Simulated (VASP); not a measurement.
# BaTiB2O6 (R-3) in VASP: single point with LDA

Aim: the single point of BaTiB2O6 with LDA.

Program: VASP 6.6.1. These are calculated values, not measurements. Logs are shortened: lines on timing, memory, paths and dates and some standing lists are left out, and cuts for length are marked.

### 1 The cell of the first run

Symmetry: R-3, No. 148, trigonal system. Conventional cell: a = 5.021 Å, b = 5.021 Å, c = 16.384 Å, α = 90.00°, β = 90.00°, γ = 120.00°. Ba (site symmetry -3) has 12 O at 2.85 to 3.10 Å and 6 B at 3.32 Å within 3.8 Å. Ti (site symmetry -3) has 6 O at 1.92 Å within 2.5 Å. Within 1.8 Å of B (site symmetry 3) lie 3 O at 1.37 Å. O (site symmetry 1) has 1 B at 1.37 Å within 1.8 Å.

### 2 Single point, LDA

INCAR reads:

```
SYSTEM = BaTiB2O6
PREC     = Accurate       ! precision mode
ENCUT    = 520            ! plane-wave cutoff, eV
EDIFF    = 1E-7           ! SCF threshold, eV
ISMEAR   = 0              ! smearing method
SIGMA    = 0.01           ! smearing width, eV
LREAL    = .FALSE.        ! projectors in reciprocal space
LASPH    = .TRUE.         ! aspherical terms in the spheres
NELM     = 60             ! most SCF steps
ALGO     = Normal         ! electronic algorithm
ISIF     = 2              ! what is computed and relaxed
LWAVE    = .FALSE.        ! write WAVECAR
LCHARG   = .FALSE.        ! write CHGCAR
GGA      = CA             ! functional
NBANDS   = 43             ! bands
```

KPOINTS reads:

```
regular mesh
0
G
  4 4 4
  0 0 0
```

POSCAR reads:

```
BaTiB2O6
1.0
    2.5102500000      1.4492935132      5.4614666667
   -2.5102500000      1.4492935132      5.4614666667
    0.0000000000     -2.8985870265      5.4614666667
Ba Ti B O
1 1 2 6
Direct
    0.0000000000      0.0000000000      0.0000000000
    0.5000000000      0.5000000000      0.5000000000
    0.7658000000      0.7658000000      0.7658000000
    0.2342000000      0.2342000000      0.2342000000
    0.0767000000      0.5774000000      0.6364000000
    0.6364000000      0.0767000000      0.5774000000
    0.5774000000      0.6364000000      0.0767000000
    0.9233000000      0.4226000000      0.3636000000
    0.3636000000      0.9233000000      0.4226000000
    0.4226000000      0.3636000000      0.9233000000
```

Potentials or basis: VASP PAW LDA potentials, release 64 (Ba_sv, Ti_sv, B, O).

Launch:

```console
$ cat potpaw_LDA.64/Ba_sv/POTCAR potpaw_LDA.64/Ti_sv/POTCAR potpaw_LDA.64/B/POTCAR potpaw_LDA.64/O/POTCAR > POTCAR
$ mpirun -np 1 vasp_std > vasp.out
```

OUTCAR:

```text
SYSTEM = BaTiB2O6
   PREC = Accurate
   ENCUT = 520
   EDIFF = 1E-7
   ISMEAR = 0
   LREAL = .FALSE.
   LASPH = .TRUE.
   NELM = 60
   ISIF = 2
   GGA = CA

 ion  position               nearest neighbor table
   1  0.000  0.000  0.000-   5 2.85   8 2.85   7 2.85  10 2.85   6 2.85   9 2.85   9 3.10   6 3.10
                             7 3.10  10 3.10   8 3.10   5 3.10   3 3.32   4 3.32   4 3.32   3 3.32
   2  0.500  0.500  0.500-   5 1.92   8 1.92   6 1.92   9 1.92   7 1.92  10 1.92
   3  0.766  0.766  0.766-   7 1.37   5 1.37   6 1.37   1 3.32   1 3.32   1 3.32
   4  0.234  0.234  0.234-  10 1.37   8 1.37   9 1.37   1 3.32   1 3.32   1 3.32
   5  0.077  0.577  0.636-   3 1.37   2 1.92   1 2.85   1 3.10
   6  0.636  0.077  0.577-   3 1.37   2 1.92   1 2.85   1 3.10
   7  0.577  0.636  0.077-   3 1.37   2 1.92   1 2.85   1 3.10
   8  0.923  0.423  0.364-   4 1.37   2 1.92   1 2.85   1 3.10
   9  0.364  0.923  0.423-   4 1.37   2 1.92   1 2.85   1 3.10
  10  0.423  0.364  0.923-   4 1.37   2 1.92   1 2.85   1 3.10

  LATTYP: Found a trigonal (rhomboedric) cell.
 ALAT       =     6.1829948165
 COS(alpha) =     0.6703400546

  Lattice vectors:

 A1 = (   2.5102500000,   1.4492935132,   5.4614666667)
 A2 = (  -2.5102500000,   1.4492935132,   5.4614666667)
 A3 = (   0.0000000000,  -2.8985870265,   5.4614666667)

Analysis of symmetry for initial positions (statically):
=====================================================================
 Subroutine PRICEL returns:
 Original cell was already a primitive cell.

 Routine SETGRP: Setting up the symmetry group for a
 trigonal (rhombohedral) supercell.

 Subroutine GETGRP returns: Found  6 space group operations
 (whereof  6 operations were pure point group operations)
 out of a pool of 12 trial point group operations.

The static configuration has the point symmetry S_6 .

Analysis of symmetry for dynamics (positions and initial velocities):
=====================================================================
 Subroutine PRICEL returns:
 Original cell was already a primitive cell.

 Routine SETGRP: Setting up the symmetry group for a
 trigonal (rhombohedral) supercell.

 Subroutine GETGRP returns: Found  6 space group operations
 (whereof  6 operations were pure point group operations)
 out of a pool of 12 trial point group operations.

The dynamic configuration has the point symmetry S_6 .

 Subroutine INISYM returns: Found  6 space group operations
 (whereof  6 operations are pure point group operations),
 and found     1 'primitive' translations

----------------------------------------------------------------------------------------

                                     Primitive cell

  volume of cell :     119.2158

  direct lattice vectors                    reciprocal lattice vectors
     2.510250000  1.449293513  5.461466667     0.199183348  0.114998560  0.061033666
    -2.510250000  1.449293513  5.461466667    -0.199183348  0.114998560  0.061033666
     0.000000000 -2.898587026  5.461466667     0.000000000 -0.229997119  0.061033666

  length of vectors
     6.182994817  6.182994817  6.182994817     0.237957524  0.237957524  0.237957524

  position of ions in fractional coordinates (direct lattice)
     0.000000000  0.000000000  0.000000000
     0.500000000  0.500000000  0.500000000
     0.765800000  0.765800000  0.765800000
     0.234200000  0.234200000  0.234200000
     0.076700000  0.577400000  0.636400000
     0.636400000  0.076700000  0.577400000
     0.577400000  0.636400000  0.076700000
     0.923300000  0.422600000  0.363600000
     0.363600000  0.923300000  0.422600000
     0.422600000  0.363600000  0.923300000

  ion indices of the primitive-cell ions
   primitive index   ion index
                 1           1
                 2           2
                 3           3
                 4           4
                 5           5
                 6           6
                 7           7
                 8           8
                 9           9
                10          10

----------------------------------------------------------------------------------------

 KPOINTS: regular mesh

Automatic generation of k-mesh.
 Grid dimensions read from file:
 generate k-points for:    4    4    4

 Generating k-lattice:

  Cartesian coordinates                     Fractional coordinates (reciprocal lattice)
     0.049795837  0.028749640  0.015258417     0.250000000  0.000000000  0.000000000
    -0.049795837  0.028749640  0.015258417     0.000000000  0.250000000  0.000000000
     0.000000000 -0.057499280  0.015258417     0.000000000  0.000000000  0.250000000

  Length of vectors
     0.059489381  0.059489381  0.059489381

  Shift w.r.t. Gamma in fractional coordinates (k-lattice)
     0.000000000  0.000000000  0.000000000

 Subroutine IBZKPT returns following result:
 ===========================================

 Found     14 irreducible k-points:

 Following reciprocal coordinates:
            Coordinates               Weight
  0.000000  0.000000  0.000000      1.000000
  0.250000  0.000000  0.000000      6.000000
  0.500000  0.000000  0.000000      3.000000
  0.250000  0.250000  0.000000      6.000000
  0.500000  0.250000  0.000000      6.000000
  0.500000  0.000000 -0.250000      6.000000
 -0.250000  0.250000  0.000000      6.000000
  0.500000  0.500000  0.000000      3.000000
  0.250000  0.250000  0.250000      2.000000
  0.500000  0.250000  0.250000      6.000000
 -0.250000  0.250000  0.250000      6.000000
  0.500000  0.500000  0.250000      6.000000
 -0.250000  0.500000  0.250000      6.000000
  0.500000  0.500000  0.500000      1.000000
   k-points           NKPTS =     14   k-points in BZ     NKDIM =     14   number of bands    NBANDS=     43
   number of dos      NEDOS =    301   number of ions     NIONS =     10
   total plane-waves  NPLWV = 110592
   dimension x,y,z NGX =    48 NGY =   48 NGZ =   48
   dimension x,y,z NGXF=    96 NGYF=   96 NGZF=   96
   ions per type =               1   1   2   6
   NGX,Y,Z   is equivalent  to a cutoff of  12.91, 12.91, 12.91 a.u.
   NGXF,Y,Z  is equivalent  to a cutoff of  25.81, 25.81, 25.81 a.u.
 SYSTEM =  BaTiB2O6
   PREC   = accura    normal or accurate (medium, high low for compatibility)
   ISTART =      0    job   : 0-new  1-cont  2-samecut
   ICHARG =      2    charge: 1-file 2-atom 10-const
   ISPIN  =      1    spin polarized calculation?
   LNONCOLLINEAR =      F non collinear calculations
   LSORBIT =      F    spin-orbit coupling
   LASPH  =      T    aspherical Exc in radial PAW
   ENCUT  =  520.0 eV  38.22 Ry    6.18 a.u.  11.50 11.50 11.50*2*pi/ulx,y,z
   NELM   =     60;   NELMIN=  2; NELMDL= -5     # of ELM steps
   EDIFF  = 0.1E-06   stopping-criterion for ELM
   LREAL  =      F    real-space projection
   EDIFFG = 0.1E-05   stopping-criterion for IOM
   NSW    =      0    number of steps for IOM
   IBRION =     -1    ionic relax: 0-MD 1-quasi-New 2-CG
   NFREE  =      0    steps in history (QN), initial steepest desc. (CG)
   ISIF   =      2    stress and relaxation
   ISYM   =      2    0-nonsym 1-usesym 2-fastsym
   POTIM  = 0.5000    time-step for ionic-motion
   TEBEG  =    0.0;   TEEND  =   0.0 temperature during run
   PSTRESS=    0.0 pullay stress
   NELECT =      64.0000    total number of electrons
   NUPDOWN=      -1.0000    fix difference up-down
   EMIN   =  10.00;   EMAX   =-10.00  energy-range for DOS
   EFERMI =   0.00;   METHOD = LEGACY
   ISMEAR =     0;   SIGMA  =   0.01  broadening in eV -4-tet -1-fermi 0-gaus
   EFERMI_NEDOS =   21; number of points for ismear=-14 and -15
   IALGO  =     38    algorithm
   IMIX   =      4    mixing-type and parameters
     AMIX     =   0.40;   BMIX     =  1.00
     AMIX_MAG =   1.60;   BMIX_MAG =  1.00
  volume/ion in A,a.u.               =      11.92        80.45
  Fermi-wavevector in a.u.,A,eV,Ry     =   1.330527  2.514331 24.086405  1.770301
  Thomas-Fermi vector in A             =   2.459607
   LORBIT       =      0    0 simple, 1 ext, 2 COOP (PROOUT), +10 PAW based schemes
   GGA     = CA    functional components
   LHFCALC =     F    Hartree Fock is set to
   AEXX    =    0.0000 exact exchange contribution
   IVDW    =     0    specifies the selected vdW correction
   LEPSILON=     F    determine dielectric tensor
   LRPA    =     F    only Hartree local field effects (RPA)
 non-spin polarized calculation
 Gauss-broadening in eV      SIGMA  =   0.01
  energy-cutoff  :      520.00
  volume of cell :      119.22
 maximum number of plane-waves:      3236
 NGX is ok and might be reduce to    48
   NGX = 23   NGY = 23   NGZ = 23

 number of electron      63.9999993 magnetization

 Free energy of the ion-electron system (eV)
  ---------------------------------------------------
  ext. energy  EPLUGINS =         0.00000000
  ---------------------------------------------------
  free energy    TOTEN  =       -88.82808826 eV

  energy without entropy =      -88.82808826  energy(sigma->0) =      -88.82808826

 E-fermi :   2.3127     XC(G=0): -10.7472

 val. band max:        2.2199238551   @ k =   0.5000   0.5000   0.5000
 cond. band min:       4.6428686539   @ k =   0.0000   0.0000   0.0000
 fundamental gap:      2.4229447988
 Fermi energy:         2.3127287918

 k-point     1 :       0.0000    0.0000    0.0000
  band No.  band energies     occupation
      1     -53.9152      2.00000
      2     -30.6563      2.00000
      3     -30.5638      2.00000
      4     -30.5638      2.00000
      5     -23.1964      2.00000
      6     -16.9149      2.00000
[... 35 lines left out ...]
     42       9.4518      0.00000
     43      10.3113      0.00000

 k-point     2 :       0.2500    0.0000    0.0000
  band No.  band energies     occupation
      1     -53.9152      2.00000
      2     -30.6559      2.00000
      3     -30.5653      2.00000
      4     -30.5642      2.00000
      5     -23.1848      2.00000
      6     -16.7859      2.00000
[... 544 lines left out ...]
 k-point    14 :       0.5000    0.5000    0.5000
  band No.  band energies     occupation
      1     -53.9152      2.00000
      2     -30.6566      2.00000
      3     -30.5639      2.00000
      4     -30.5639      2.00000
      5     -23.1917      2.00000
      6     -16.9358      2.00000
[... 35 lines left out ...]
     42       9.6969      0.00000
     43      10.0632      0.00000

------------------------ aborting loop because EDIFF is reached ----------------------------------------

  FORCE on cell =-STRESS in cart. coord.  units (eV):
  Direction    XX          YY          ZZ          XY          YZ          ZX
  --------------------------------------------------------------------------------------
  -------------------------------------------------------------------------------------
  Total       -1.3150061     -1.3150061     -1.5994051      0.0000000      0.0000000     -0.0000000
  in kB      -17.6727640    -17.6727640    -21.4948885      0.0000001      0.0000000     -0.0000000
  external PRESSURE =     -18.9468055 kB  Pullay stress =       0.0000000 kB

 VOLUME and BASIS-vectors are now :
 -----------------------------------------------------------------------------
  energy-cutoff  :      520.00
  volume of cell :      119.22
      direct lattice vectors                 reciprocal lattice vectors
     2.510250000  1.449293513  5.461466667     0.199183348  0.114998560  0.061033666
    -2.510250000  1.449293513  5.461466667    -0.199183348  0.114998560  0.061033666
     0.000000000 -2.898587026  5.461466667     0.000000000 -0.229997119  0.061033666

 POSITION                                       TOTAL-FORCE (eV/Angst)
 -----------------------------------------------------------------------------------
      0.00000      0.00000      0.00000        -0.000000     -0.000000     -0.000000
      0.00000     -0.00000      8.19220        -0.000000     -0.000000     -0.000000
      0.00000     -0.00000     12.54717        -0.000000     -0.000000      0.044494
      0.00000     -0.00000      3.83723        -0.000000      0.000000     -0.044494
     -1.25688     -0.89668      7.04802        -0.337710     -0.271355     -0.239289
      1.40499     -0.64015      7.04802         0.403855     -0.156788     -0.239289
     -0.14810      1.53683      7.04802        -0.066145      0.428143     -0.239289
      1.25688      0.89668      9.33638         0.337710      0.271355      0.239289
     -1.40499      0.64015      9.33638        -0.403855      0.156788      0.239289
      0.14810     -1.53683      9.33638         0.066145     -0.428143      0.239289
 -----------------------------------------------------------------------------------
    total drift:                                0.000000     -0.000000      0.000000

  FREE ENERGIE OF THE ION-ELECTRON SYSTEM (eV)
  ---------------------------------------------------
  free  energy   TOTEN  =       -88.8280882642 eV

  energy  without entropy=      -88.8280882642  energy(sigma->0) =      -88.82808826
```

Wall time 2.2 min (1 thread of AMD EPYC 7R43 (Zen 3), shared host); peak memory 0.25 GiB.

What came out:

| Item | Value |
| --- | --- |
| Free energy | -88.8281 eV |
| Pressure | -1.9 GPa |
| Largest force | 0.495 eV/Å |
| Band gap on the k mesh | 2.42 eV, indirect (least direct gap 2.43 eV) |

Forces on the atoms (eV/Å):
```
Ba   0.000  0.000  0.000
Ti   0.000  0.000  0.000
B    0.000  0.000  0.044
B    0.000  0.000 -0.044
O   -0.338 -0.271 -0.239
O    0.404 -0.157 -0.239
O   -0.066  0.428 -0.239
O    0.338  0.271  0.239
O   -0.404  0.157  0.239
O    0.066 -0.428  0.239
```

Caveat: spin-orbit coupling is left out, which moves the levels of the heavy elements.
